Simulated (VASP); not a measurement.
# Gap, carriers and strain in CdCl2, part 5 of 11

Aim: the gap of CdCl2, the masses at its band edges and their response to strain. The start is a cell from a database of measured crystal structures.

VASP 6.6.1, plane waves and PAW; the level of theory is named at each step.

So far, least gap on mesh and path (eV): step 3 (bands on a dense mesh, PBEsol) 3.39; step 5 (bands with spin-orbit coupling, PBEsol, spin-orbit coupling) 3.38.

The database entry behind the starting cell has ideal inner coordinates that were not refined, so it need not match the best structure at ambient conditions.

## (7) Dielectric tensor, Born charges and zone-centre modes (continued)

Level of this step: PBEsol; plane waves and PAW (Cd, Cl) (VASP).

Parts of OUTCAR (step 7):

```text
   k-points           NKPTS =    189   k-points in BZ     NKDIM =    189   number of bands    NBANDS=     19

   NELECT =      26.0000    total number of electrons

  Total       -0.1802005     -0.1802005      0.1137543      0.0000000      0.0000000     -0.0000000
  in kB       -3.8644833     -3.8644833      2.4395144      0.0000000      0.0000000     -0.0000000
  external PRESSURE =      -1.7631508 kB  Pullay stress =       0.0000000 kB

 POSITION                                       TOTAL-FORCE (eV/Angst)
 -----------------------------------------------------------------------------------
      0.00000      0.00000      0.00000         0.000000     -0.000000     -0.000000
      0.00000      0.00000      4.40903         0.000000      0.000000      0.000532
      0.00000      0.00000     13.05097         0.000000     -0.000000     -0.000532
 -----------------------------------------------------------------------------------
    total drift:                               -0.000000      0.000000      0.000000

 MACROSCOPIC STATIC DIELECTRIC TENSOR (including local field effects in DFT)
 ------------------------------------------------------
           3.721299     0.000000     0.000000
           0.000000     3.721299     0.000000
           0.000000     0.000000     3.045347
 ------------------------------------------------------

 PIEZOELECTRIC TENSOR (including local field effects)  for field in x, y, z        (C/m^2)
          XX          YY          ZZ          XY          YZ          ZX
  --------------------------------------------------------------------------------
  x     0.00000     0.00000     0.00000     0.00000     0.00000     0.00000
  y     0.00000     0.00000     0.00000     0.00000     0.00000     0.00000
  z     0.00000     0.00000     0.00000     0.00000     0.00000     0.00000

 BORN EFFECTIVE CHARGES (including local field effects) (in |e|, cummulative output)
 ---------------------------------------------------------------------------------
 ion    1
    1     2.64099     0.00000     0.00000
    2     0.00000     2.64099     0.00000
    3     0.00000     0.00000     1.52752
 ion    2
    1    -1.32050     0.00000     0.00000
    2     0.00000    -1.32050    -0.00000
    3     0.00000    -0.00000    -0.76376
 ion    3
    1    -1.32050     0.00000     0.00000
    2     0.00000    -1.32050    -0.00000
    3     0.00000    -0.00000    -0.76376

 Eigenvectors and eigenvalues of the dynamical matrix
 ----------------------------------------------------

   1 f  =    6.636869 THz    41.700677 2PiTHz  221.382114 cm-1    27.447872 meV
             X         Y         Z           dx          dy          dz
      0.000000  0.000000  0.000000    -0.000000   -0.000000    0.000000
      0.000000  0.000000  4.409029     0.000000   -0.000000   -0.707107
      0.000000  0.000000 13.050971     0.000000    0.000000    0.707107

   2 f  =    6.061486 THz    38.085440 2PiTHz  202.189410 cm-1    25.068281 meV
             X         Y         Z           dx          dy          dz
      0.000000  0.000000  0.000000    -0.000000    0.000000    0.622388
      0.000000  0.000000  4.409029     0.000000   -0.000000   -0.553459
      0.000000  0.000000 13.050971     0.000000   -0.000000   -0.553459

   3 f  =    4.617246 THz    29.011014 2PiTHz  154.014756 cm-1    19.095388 meV
             X         Y         Z           dx          dy          dz
      0.000000  0.000000  0.000000     0.000000   -0.621553    0.000000
      0.000000  0.000000  4.409029    -0.000000    0.553928   -0.000000
      0.000000  0.000000 13.050971    -0.000000    0.553928   -0.000000

   4 f  =    4.617246 THz    29.011014 2PiTHz  154.014756 cm-1    19.095388 meV
             X         Y         Z           dx          dy          dz
      0.000000  0.000000  0.000000    -0.621553   -0.000000    0.000000
      0.000000  0.000000  4.409029     0.553928    0.000000   -0.000000
      0.000000  0.000000 13.050971     0.553928    0.000000    0.000000

   5 f  =    3.905537 THz    24.539211 2PiTHz  130.274680 cm-1    16.151994 meV
             X         Y         Z           dx          dy          dz
      0.000000  0.000000  0.000000    -0.000000   -0.000000    0.000000
      0.000000  0.000000  4.409029     0.000000   -0.707107    0.000000
      0.000000  0.000000 13.050971    -0.000000    0.707107   -0.000000

   6 f  =    3.905537 THz    24.539211 2PiTHz  130.274680 cm-1    16.151994 meV
             X         Y         Z           dx          dy          dz
      0.000000  0.000000  0.000000     0.000000    0.000000   -0.000000
      0.000000  0.000000  4.409029     0.707107    0.000000    0.000000
      0.000000  0.000000 13.050971    -0.707107   -0.000000   -0.000000

   7 f/i=    0.002209 THz     0.013878 2PiTHz    0.073679 cm-1     0.009135 meV
             X         Y         Z           dx          dy          dz
      0.000000  0.000000  0.000000    -0.779812   -0.074602   -0.000000
      0.000000  0.000000  4.409029    -0.437507   -0.041855   -0.000000
      0.000000  0.000000 13.050971    -0.437507   -0.041855   -0.000000

   8 f/i=    0.002209 THz     0.013878 2PiTHz    0.073679 cm-1     0.009135 meV
             X         Y         Z           dx          dy          dz
      0.000000  0.000000  0.000000    -0.074602    0.779812   -0.000000
      0.000000  0.000000  4.409029    -0.041855    0.437507   -0.000000
      0.000000  0.000000 13.050971    -0.041855    0.437507   -0.000000

   9 f/i=    0.003559 THz     0.022360 2PiTHz    0.118704 cm-1     0.014717 meV
             X         Y         Z           dx          dy          dz
      0.000000  0.000000  0.000000    -0.000000    0.000000    0.782709
      0.000000  0.000000  4.409029    -0.000000    0.000000    0.440095
      0.000000  0.000000 13.050971    -0.000000    0.000000    0.440095

 MACROSCOPIC STATIC DIELECTRIC TENSOR IONIC CONTRIBUTION
 ------------------------------------------------------
           4.456674     0.000000     0.000000
           0.000000     4.456674     0.000000
           0.000000     0.000000     0.864025
 ------------------------------------------------------

 ELASTIC MODULI CONTR FROM IONIC RELAXATION (kBar)
 Direction    XX          YY          ZZ          XY          YZ          ZX
 --------------------------------------------------------------------------------
 XX        -256.1001   -246.0674   -316.8614      0.0000    -26.2752      0.0000
 YY        -246.0674   -256.1001   -316.8614      0.0000     26.2752      0.0000
 ZZ        -316.8614   -316.8614   -399.8712      0.0000     -0.0000      0.0000
 XY           0.0000      0.0000      0.0000     -5.0164     -0.0000    -28.4628
 YZ         -26.2752     26.2752     -0.0000     -0.0000   -137.6262     -0.0000
 ZX           0.0000      0.0000      0.0000    -28.4628     -0.0000   -161.4974
 --------------------------------------------------------------------------------

 PIEZOELECTRIC TENSOR IONIC CONTR  for field in x, y, z        (C/m^2)
          XX          YY          ZZ          XY          YZ          ZX
  --------------------------------------------------------------------------------
  x     0.00000    -0.00000    -0.00000     0.00000     0.00000     0.00000
  y     0.00000     0.00000     0.00000    -0.00000    -0.00000    -0.00000
  z     0.00000    -0.00000     0.00000     0.00000     0.00000     0.00000

[... 8 parts as in an earlier step ...]

[... 2 further parts left out ...]
```

Energies printed during the response cycles are not total energies of the cell.

Numbers from this step:

```yaml
bands: 19
irreducible_k_points: 189
pressure_of_the_cell: -0.1763 GPa
largest_force_of_the_cell: 5.32e-4 eV/Å
fermi_energy: -0.2266 eV
least_direct_gap_at_k: 0, 0, 0
```

Electronic dielectric tensor with local fields:

```
3.72 0.00 0.00
0.00 3.72 0.00
0.00 0.00 3.05
```

Ionic part of the static dielectric tensor:

```
4.46 0.00 0.00
0.00 4.46 0.00
0.00 0.00 0.86
```

Born effective charge (e), principal values of the symmetric part by kind of site:

```
atom  atoms with these values    low  middle   high   mean
 Cd1                        1   1.53    2.64   2.64   2.27
 Cl2                        2  -1.32   -1.32  -0.76  -1.13
```

In full for Cd1:

```
2.64 0.00 0.00
0.00 2.64 0.00
0.00 0.00 1.53
```

Lines of the infrared spectrum (strongest = 100):

```
position (cm⁻¹)  lines merged  squared mode dipole, relative
            130             2                            0.0
            154             2                            100
            202             1                             17
            221             1                            0.0
```

Transverse limit, no LO-TO splitting. The modes at Γ (shares of kinetic energy by element, %):

```
mode  frequency (cm⁻¹)  symmetry      IR  Cd %  Cl %
   1              -0.1  acoustic  2.0e-8    61    39
   2              -0.1  acoustic  3.2e-8    61    39
   3              -0.1  acoustic  3.2e-8    61    39
   4             130.3        Eg       0     0   100
   5             130.3        Eg       0     0   100
   6             154.0        Eu    0.16    39    61
   7             154.0        Eu    0.16    39    61
   8             202.2       A2u   0.054    39    61
   9             221.4       A1g       0     0   100
```

Displacements in mode 5 (130.3 cm⁻¹), the largest set to 1:
```
Cd1  0.00  0.00  0.00
Cl2  0.00 -1.00  0.00
Cl3  0.00  1.00  0.00
```

Displacements in mode 7 (154.0 cm⁻¹), the largest set to 1:
```
Cd1  0.00 -0.63  0.00
Cl2  0.00  1.00  0.00
Cl3  0.00  1.00  0.00
```

## (8) Bands on the mesh of the strain series

The unstrained gap is taken on the mesh of the strained cells, so that mesh errors cancel.

The input, INCAR:

```
SYSTEM = CdCl2
PREC = Accurate
ENCUT = 400
EDIFF = 1E-06
NELM = 100
ISMEAR = 0
SIGMA = 0.02
LREAL = .FALSE.
ALGO = Normal
GGA = PS
NBANDS = 26
LORBIT = 11
LWAVE = .FALSE.
LCHARG = .FALSE.
KPAR = 4
ISIF = 2
```

The input, POSCAR:

```
CdCl2
1.0
    1.9250000420      1.1113992930      5.8200000000
   -1.9250000420      1.1113992930      5.8200000000
    0.0000000000     -2.2227985850      5.8200000000
Cd Cl
1 2
Direct
    0.0000000000      0.0000000000      0.0000000000
    0.2525217022      0.2525217022      0.2525217022
    0.7474782978      0.7474782978      0.7474782978
```

The input, KPOINTS:

```
Automatic mesh
0
Gamma
8 8 8
0 0 0
```

The input, KPOINTS_OPT:

```
Line mode
16
Line-mode
Reciprocal
  0.00000000   0.00000000   0.00000000 GAMMA
  0.50000000   0.00000000   0.00000000 L

  0.50000000   0.00000000   0.00000000 L
  0.50000000   0.19097768  -0.19097768 B1

  0.80902232   0.50000000   0.19097768 B
  0.50000000   0.50000000   0.50000000 Z

  0.50000000   0.50000000   0.50000000 Z
  0.00000000   0.00000000   0.00000000 GAMMA

  0.00000000   0.00000000   0.00000000 GAMMA
  0.34548884   0.00000000  -0.34548884 X

  0.65451116   0.34548884   0.00000000 Q
  0.50000000   0.50000000   0.00000000 F

  0.50000000   0.50000000   0.00000000 F
  0.65451116   0.65451116   0.19097768 P1

  0.65451116   0.65451116   0.19097768 P1
  0.50000000   0.50000000   0.50000000 Z

  0.50000000   0.00000000   0.00000000 L
  0.80902232   0.34548884   0.34548884 P
```

Potentials, in the order of the species: Cd and Cl (PBE family, release 64).

Run with:

```console
mpirun -np 4 vasp_std
```

What it wrote:

```text
[... set-up lines as in an earlier step ...]
 entering main loop
       N       E                     dE             d eps       ncg     rms          rms(c)
DAV:   1     0.154726280344E+03    0.15473E+03   -0.10820E+04  3540   0.734E+02
DAV:   2    -0.343785809631E+00   -0.15507E+03   -0.14752E+03  4074   0.213E+02
DAV:   3    -0.890292660680E+01   -0.85591E+01   -0.85220E+01  4134   0.517E+01
DAV:   4    -0.897395081983E+01   -0.71024E-01   -0.71004E-01  4260   0.483E+00
DAV:   5    -0.897495868039E+01   -0.10079E-02   -0.10078E-02  4122   0.573E-01    0.831E+00
DAV:   6    -0.845855771243E+01    0.51640E+00   -0.68326E-01  3932   0.102E+01    0.675E+00
DAV:   7    -0.841933505412E+01    0.39223E-01   -0.23123E-01  4042   0.293E+00    0.320E+00
DAV:   8    -0.841630426483E+01    0.30308E-02   -0.48162E-02  4086   0.202E+00    0.554E-01
DAV:   9    -0.841563950169E+01    0.66476E-03   -0.53794E-03  4108   0.840E-01    0.227E-01
DAV:  10    -0.841565690846E+01   -0.17407E-04   -0.50793E-04  3940   0.167E-01    0.421E-02
DAV:  11    -0.841566848235E+01   -0.11574E-04   -0.12160E-04  3856   0.979E-02    0.296E-02
DAV:  12    -0.841567370253E+01   -0.52202E-05   -0.17090E-05  3776   0.264E-02    0.952E-03
DAV:  13    -0.841567422660E+01   -0.52406E-06   -0.17933E-06  3864   0.114E-02
   1 F= -.84156742E+01 E0= -.84156742E+01  d E =-.921368E-29
 Start KPOINTS_OPT (optional k-point list driver)
k-point batch [1-65\144]
       N       E                     dE             ncg
DAV:   1     0.155542737434E+04   -0.26694E+05     3460
DAV:   2    -0.857099452859E+04   -0.10126E+05     4084
DAV:   3    -0.914018757425E+04   -0.56919E+03     4048
DAV:   4    -0.914512175292E+04   -0.49342E+01     4154
DAV:   5    -0.914519144489E+04   -0.69692E-01     4308
DAV:   6    -0.914519276277E+04   -0.13179E-02     4128
DAV:   7    -0.914519279113E+04   -0.28358E-04     4256
DAV:   8    -0.914519279169E+04   -0.55597E-06     3090
[...]
k-point batch [131-144\144]
       N       E                     dE             ncg
DAV:   1     0.346152958341E+05   -0.10041E+05      752
DAV:   2     0.324716061220E+05   -0.21437E+04      876
DAV:   3     0.323572283618E+05   -0.11438E+03      904
DAV:   4     0.323562373099E+05   -0.99105E+00      902
DAV:   5     0.323562226338E+05   -0.14676E-01      916
DAV:   6     0.323562223553E+05   -0.27846E-03      942
DAV:   7     0.323562223494E+05   -0.58925E-05      888
DAV:   8     0.323562223493E+05   -0.11273E-06      746
```

Run time: 56 s. Hardware: 4 MPI ranks of AMD EPYC 9R45, shared host; peak memory 1.2 GiB.

From OUTCAR (step 8):

```text
   k-points           NKPTS =     65   k-points in BZ     NKDIM =     65   number of bands    NBANDS=     26

   NELECT =      26.0000    total number of electrons

 E-fermi :  -0.1989

 k-point     2 :       0.1250   -0.0000    0.0000
  band No.  band energies     occupation
    ...
      9      -1.5091      2.00000
     10      -1.1666      2.00000
     11      -0.9505      2.00000
     12      -0.5943      2.00000
     13      -0.5305      2.00000
     14       3.5780      0.00000
     15       6.1326      0.00000
     16       7.8628      0.00000
     17       8.8128      0.00000
     18      10.6737      0.00000
    ...

  Total       -0.1725067     -0.1725067      0.1205877     -0.0000000      0.0000000      0.0000000
  in kB       -3.6994870     -3.6994870      2.5860602     -0.0000000      0.0000000      0.0000000
  external PRESSURE =      -1.6043046 kB  Pullay stress =       0.0000000 kB

 POSITION                                       TOTAL-FORCE (eV/Angst)
 -----------------------------------------------------------------------------------
      0.00000      0.00000      0.00000        -0.000000     -0.000000      0.000000
      0.00000      0.00000      4.40903         0.000000      0.000000      0.000511
      0.00000      0.00000     13.05097         0.000000     -0.000000     -0.000511
 -----------------------------------------------------------------------------------
    total drift:                               -0.000000     -0.000000      0.000000

  FREE ENERGIE OF THE ION-ELECTRON SYSTEM (eV)
  ---------------------------------------------------
  free  energy   TOTEN  =        -8.4156742266 eV

  energy  without entropy=       -8.4156742266  energy(sigma->0) =       -8.41567423

[... 9 parts as in an earlier step ...]

[... 7 further parts left out ...]
```

Numbers from this step:

```
SCF cycles                        : 13
bands                             : 26
irreducible k-points              : 65
free energy (TOTEN)               : -8.416 eV
Fermi energy                      : -0.1989 eV
pressure                          : -0.1604 GPa
least gap on mesh and path        : 3.389 eV
least direct gap on mesh and path : 3.599 eV
```

Electronic bands along the path, in eV, zero at the valence-band top; v1 is the highest filled band, c1 the lowest empty one:

```
          point     v4     v3     v2     v1    c1    c2    c3    c4
              Γ  -0.70  -0.22  -0.22  -0.21  3.39  5.97  8.90  8.90
0.53 of the way  -1.37  -1.17  -0.31  -0.29  4.84  7.13  8.30  9.75
              L  -1.58  -1.56  -0.64  -0.33  4.95  7.28  9.34  9.78
0.53 of the way  -2.02  -1.86  -0.49  -0.44  5.28  8.22  9.12  9.13
             B1  -2.13  -1.72  -0.45  -0.33  5.24  8.07  8.47  9.46
      jump to B  -2.13  -1.72  -0.45  -0.33  5.24  8.07  8.47  9.46
0.53 of the way  -1.29  -0.86  -0.68  -0.22  4.97  7.55  8.32  9.09
              Z  -0.81  -0.81  -0.11  -0.11  4.50  6.03  9.20  9.20
0.47 of the way  -0.77  -0.77  -0.15  -0.15  4.00  6.02  9.05  9.05
              Γ  -0.70  -0.22  -0.22  -0.21  3.39  5.97  8.90  8.90
0.47 of the way  -1.75  -0.96  -0.63  -0.03  4.94  7.47  7.83  9.60
              X  -2.29  -1.75  -0.45  -0.35  5.26  8.22  8.41  9.75
      jump to Q  -2.29  -1.75  -0.45  -0.35  5.26  8.22  8.41  9.75
0.53 of the way  -1.95  -1.23  -0.33  -0.10  4.75  7.07  8.68  9.36
              F  -1.74  -1.19  -0.09   0.00  4.42  6.51  8.85  9.46
0.47 of the way  -1.73  -1.20  -0.10  -0.05  4.45  6.58  8.88  9.49
             P1  -1.69  -1.23  -0.21  -0.14  4.55  6.79  8.99  9.60
0.47 of the way  -1.26  -0.87  -0.71  -0.12  4.89  7.20  8.69  9.64
              Z  -0.81  -0.81  -0.11  -0.11  4.50  6.03  9.20  9.20
      jump to L  -1.58  -1.56  -0.64  -0.33  4.95  7.28  9.34  9.78
0.47 of the way  -1.60  -1.47  -0.52  -0.27  4.83  7.17  9.25  9.59
              P  -1.69  -1.23  -0.21  -0.14  4.55  6.79  8.99  9.60
```

Of the projections kept (Cd, Cl), the largest for each band there; the rest of the weight can lie on other orbitals:

```
point       v4       v3       v2       v1       c1       c2       c3       c4
    Γ  Cl 0.97  Cl 0.86  Cl 0.86  Cl 0.99  Cd 0.51  Cd 0.72  Cd 0.94  Cd 0.94
    L  Cl 0.95  Cl 0.93  Cl 0.87  Cl 0.87  Cd 0.61  Cd 0.57  Cd 0.50  Cl 0.53
   B1  Cl 0.85  Cl 0.90  Cl 0.90  Cl 0.89  Cd 0.57  Cd 0.59  Cl 0.60  Cd 0.51
    B  Cl 0.85  Cl 0.90  Cl 0.90  Cl 0.89  Cd 0.57  Cd 0.59  Cl 0.60  Cd 0.51
    Z  Cl 0.97  Cl 0.97  Cl 0.86  Cl 0.86  Cl 0.55  Cd 0.58  Cd 0.92  Cd 0.92
    Γ  Cl 0.97  Cl 0.86  Cl 0.86  Cl 0.99  Cd 0.51  Cd 0.72  Cd 0.94  Cd 0.94
```

The value for the least gap on mesh and path stays at 3.39 eV, as in step 3 (changed since: k-mesh 8×8×8 and points per path segment 16).

(Continued in part 6 of 11.)

[Lines on the potential files, build, host, timing and source positions are cut from VASP's logs without a mark.]

[Logs are printed without paths, hosts, clocks, repeated set-up lines and the standing remarks that a program may print on its own settings, such as how far it seeks lower states.]

[Hosts, paths, dates, database ids (printed as entryN), source tags and the programs' standing remarks are cut or masked in the printed files.]

[In band tables of VASP the shares of atoms and orbitals are scaled to a sum of 1 inside the atoms' spheres.]
